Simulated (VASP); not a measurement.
# LiIn3 in VASP: reference runs

How does LiIn3 come out in PBE? The cell is run as given.

Everything below comes from runs of VASP 6.6.1. Logs are shortened: lines on timing, memory, paths and dates and some standing lists are left out, and cuts for length are marked.

**1. The cell of the first run**

The cell holds a slab with vacuum, 12 atoms: a = 4.493 Å, b = 4.493 Å, c = 26.232 Å, α = 90.00°, β = 90.00°, γ = 90.00°.

**2. Single point, PBE (the (1 0 0) slab of LiIn3, cut from the database cell, not relaxed)**

File INCAR:

```
SYSTEM = LiIn3
ALGO = Normal ; DIPOL = 0.5 0.5 0.500
EDIFF = 1E-7 ; ENCUT = 520
GGA = PE ; IDIPOL = 3
ISIF = 2 ; ISMEAR = -1
LASPH = .True. ; LCHARG = .False.
LDIPOL = .True. ; LREAL = .False.
LWAVE = .False. ; NBANDS = 75
NELM = 100 ; PREC = Accurate
SIGMA = 0.05
```

File KPOINTS:

```
k-points
0
Gamma
  6 6 1
  0 0 0
```

File POSCAR:

```
LiIn3
1.0
    4.4928499200      0.0000000000      0.0000000000
    0.0000000000      4.4928499200      0.0000000000
    0.0000000000      0.0000000000     26.2321248000
Li In
3 9
Direct
    0.5000000000      0.5000000000      0.2859089783
    0.5000000000      0.5000000000      0.4571817957
    0.5000000000      0.5000000000      0.6284546130
    0.0000000000      0.0000000000      0.2859089783
    0.5000000000      0.0000000000      0.3715453870
    0.0000000000      0.5000000000      0.3715453870
    0.0000000000      0.0000000000      0.4571817957
    0.5000000000      0.0000000000      0.5428182043
    0.0000000000      0.5000000000      0.5428182043
    0.0000000000      0.0000000000      0.6284546130
    0.5000000000      0.0000000000      0.7140910217
    0.0000000000      0.5000000000      0.7140910217
```

Potentials or basis: VASP PAW PBE potentials, release 64 (Li_sv, In_d).

Started as:

```console
cat potpaw_PBE.64/Li_sv/POTCAR potpaw_PBE.64/In_d/POTCAR > POTCAR
mpirun -np 1 vasp_std > vasp.out
```

OUTCAR:

```text
SYSTEM = LiIn3
   EDIFF = 1E-7
   ENCUT = 520
   GGA = PE
   ISIF = 2
   ISMEAR = -1
   LASPH = .True.
   LREAL = .False.
   NELM = 100
   PREC = Accurate

 ion  position               nearest neighbor table
   1  0.500  0.500  0.286-   4 3.18   4 3.18   4 3.18   4 3.18   5 3.18   6 3.18   6 3.18   5 3.18

   2  0.500  0.500  0.457-   8 3.18   9 3.18   8 3.18   9 3.18   7 3.18   7 3.18   7 3.18   7 3.18
                             6 3.18   5 3.18   6 3.18   5 3.18
   3  0.500  0.500  0.628-  10 3.18  10 3.18  10 3.18  10 3.18  11 3.18  12 3.18  12 3.18  11 3.18
                             9 3.18   8 3.18   9 3.18   8 3.18
   4  0.000  0.000  0.286-   1 3.18   1 3.18   1 3.18   1 3.18   6 3.18   6 3.18   5 3.18   5 3.18

   5  0.500  0.000  0.372-   6 3.18   6 3.18   6 3.18   6 3.18   4 3.18   4 3.18   1 3.18   1 3.18
                             2 3.18   2 3.18   7 3.18   7 3.18
   6  0.000  0.500  0.372-   5 3.18   5 3.18   5 3.18   5 3.18   4 3.18   1 3.18   1 3.18   4 3.18
                             2 3.18   2 3.18   7 3.18   7 3.18
   7  0.000  0.000  0.457-   8 3.18   9 3.18   9 3.18   8 3.18   2 3.18   2 3.18   2 3.18   2 3.18
                             5 3.18   5 3.18   6 3.18   6 3.18
   8  0.500  0.000  0.543-   2 3.18   7 3.18   2 3.18   7 3.18   9 3.18   9 3.18   9 3.18   9 3.18
                             3 3.18   3 3.18  10 3.18  10 3.18
   9  0.000  0.500  0.543-   2 3.18   7 3.18   7 3.18   2 3.18   8 3.18   8 3.18   8 3.18   8 3.18
                             3 3.18   3 3.18  10 3.18  10 3.18
  10  0.000  0.000  0.628-   3 3.18   3 3.18   3 3.18   3 3.18  12 3.18  12 3.18  11 3.18  11 3.18
                             8 3.18   8 3.18   9 3.18   9 3.18
  11  0.500  0.000  0.714-  12 3.18  12 3.18  12 3.18  12 3.18  10 3.18  10 3.18   3 3.18   3 3.18

  12  0.000  0.500  0.714-  11 3.18  11 3.18  11 3.18  11 3.18  10 3.18   3 3.18   3 3.18  10 3.18

  LATTYP: Found a simple tetragonal cell.
 ALAT       =     4.4928499200
 C/A-ratio  =     5.8386381177

  Lattice vectors:

 A1 = (   4.4928499200,   0.0000000000,   0.0000000000)
 A2 = (   0.0000000000,   4.4928499200,   0.0000000000)
 A3 = (   0.0000000000,   0.0000000000,  26.2321248000)

Analysis of symmetry for initial positions (statically):
=====================================================================
 Subroutine PRICEL returns:
 Original cell was already a primitive cell.

 Routine SETGRP: Setting up the symmetry group for a
 simple tetragonal supercell.

 Subroutine GETGRP returns: Found  8 space group operations
 (whereof  8 operations were pure point group operations)
 out of a pool of 16 trial point group operations.

The static configuration has the point symmetry C_4v.

Analysis of symmetry for dynamics (positions and initial velocities):
=====================================================================
 Subroutine PRICEL returns:
[... 140 lines left out ...]
   LHFCALC =     F    Hartree Fock is set to
   AEXX    =    0.0000 exact exchange contribution
   IVDW    =     0    specifies the selected vdW correction
   LEPSILON=     F    determine dielectric tensor
   LRPA    =     F    only Hartree local field effects (RPA)
 non-spin polarized calculation
  energy-cutoff  :      520.00
  volume of cell :      529.51
 maximum number of plane-waves:     14293
 NGX is ok and might be reduce to    36
   NGX = 17   NGY = 17   NGZ = 97

 dipolmoment           0.000000      0.000000     -0.196233 electrons x Angstroem

 number of electron     126.0000095 magnetization

 dipolmoment           0.000000      0.000000      0.049906 electrons x Angstroem

 Free energy of the ion-electron system (eV)
  ---------------------------------------------------
  ext. energy  EPLUGINS =         0.00000000
  ---------------------------------------------------
  free energy    TOTEN  =       -29.43148160 eV

  energy without entropy =      -29.38461352  energy(sigma->0) =      -29.40804756

 E-fermi :   1.6726     XC(G=0):  -5.7990

 val. band max:        1.6579058478   @ k =   0.0000   0.0000   0.0000
 cond. band min:       1.7079637755   @ k =   0.5000   0.1667   0.0000
 fundamental gap:      0.0500579277
 Fermi energy:         1.6725683209

 k-point     1 :       0.0000    0.0000    0.0000
  band No.  band energies     occupation
      1     -45.6927      2.00000
      2     -45.2540      2.00000
      3     -45.1814      2.00000
      4     -13.2346      2.00000
      5     -13.2143      2.00000
      6     -13.2058      2.00000
[... 769 lines left out ...]
     74       4.6698      0.00000
     75       5.3620      0.00000

------------------------ aborting loop because EDIFF is reached ----------------------------------------

 vacuum level on the upper side and lower side of the slab       (xc-potential included)        -0.175        -0.593

  FORCE on cell =-STRESS in cart. coord.  units (eV):
  Direction    XX          YY          ZZ          XY          YZ          ZX
  --------------------------------------------------------------------------------------
  -------------------------------------------------------------------------------------
  Total       -0.0227119     -0.0227119      4.7023887      0.0000000      0.0000000      0.0000000
  in kB       -0.0687207     -0.0687207     14.2282608      0.0000000      0.0000000      0.0000000
  external PRESSURE =       4.6969398 kB  Pullay stress =       0.0000000 kB

 VOLUME and BASIS-vectors are now :
 -----------------------------------------------------------------------------
  energy-cutoff  :      520.00
  volume of cell :      529.51
      direct lattice vectors                 reciprocal lattice vectors
     4.492849920  0.000000000  0.000000000     0.222575875  0.000000000  0.000000000
     0.000000000  4.492849920  0.000000000     0.000000000  0.222575875  0.000000000
     0.000000000  0.000000000 26.232124800     0.000000000  0.000000000  0.038121197

 POSITION                                       TOTAL-FORCE (eV/Angst)
 -----------------------------------------------------------------------------------
      2.24642      2.24642      7.50000         0.000000      0.000000      0.059691
      2.24642      2.24642     11.99285         0.000000      0.000000      0.003149
      2.24642      2.24642     16.48570         0.000000     -0.000000     -0.114340
      0.00000      0.00000      7.50000        -0.000000      0.000000     -0.351053
      2.24642      0.00000      9.74642         0.000000      0.000000     -0.074126
      0.00000      2.24642      9.74642        -0.000000      0.000000     -0.074126
      0.00000      0.00000     11.99285         0.000000      0.000000     -0.094076
      2.24642      0.00000     14.23927         0.000000      0.000000      0.094830
      0.00000      2.24642     14.23927         0.000000      0.000000      0.094830
      0.00000      0.00000     16.48570         0.000000      0.000000     -0.092888
      2.24642      0.00000     18.73212         0.000000      0.000000      0.274054
      0.00000      2.24642     18.73212        -0.000000     -0.000000      0.274054
 -----------------------------------------------------------------------------------
    total drift:                                0.000000      0.000000      0.001837

  FREE ENERGIE OF THE ION-ELECTRON SYSTEM (eV)
  ---------------------------------------------------
  free  energy   TOTEN  =       -29.4314815994 eV

  energy  without entropy=      -29.3846135164  energy(sigma->0) =      -29.40804756

 vacuum level on the upper side and lower side of the slab         5.460         5.034
```

It took 11 min on 1 thread of Intel Xeon 6975P-C (Granite Rapids), shared host; peak memory 0.67 GiB.

What came out:

```yaml
Free_energy: -29.4315 eV
Largest_force: 0.351 eV/Å
Band_gap_on_the_k_mesh: none (metal or under the smearing width)
```

Forces in eV/Å, atoms in the order of the input:
```
Li   0.000  0.000  0.060
Li   0.000  0.000  0.003
Li   0.000  0.000 -0.114
In   0.000  0.000 -0.351
In   0.000  0.000 -0.074
In   0.000  0.000 -0.074
In   0.000  0.000 -0.094
In   0.000  0.000  0.095
In   0.000  0.000  0.095
In   0.000  0.000 -0.093
In   0.000  0.000  0.274
In   0.000  0.000  0.274
```

Caveat: the cutoff is under 1.25 times the usual one of these potentials, so pressure, stress and relaxed cells hold a basis-set (Pulay) error.
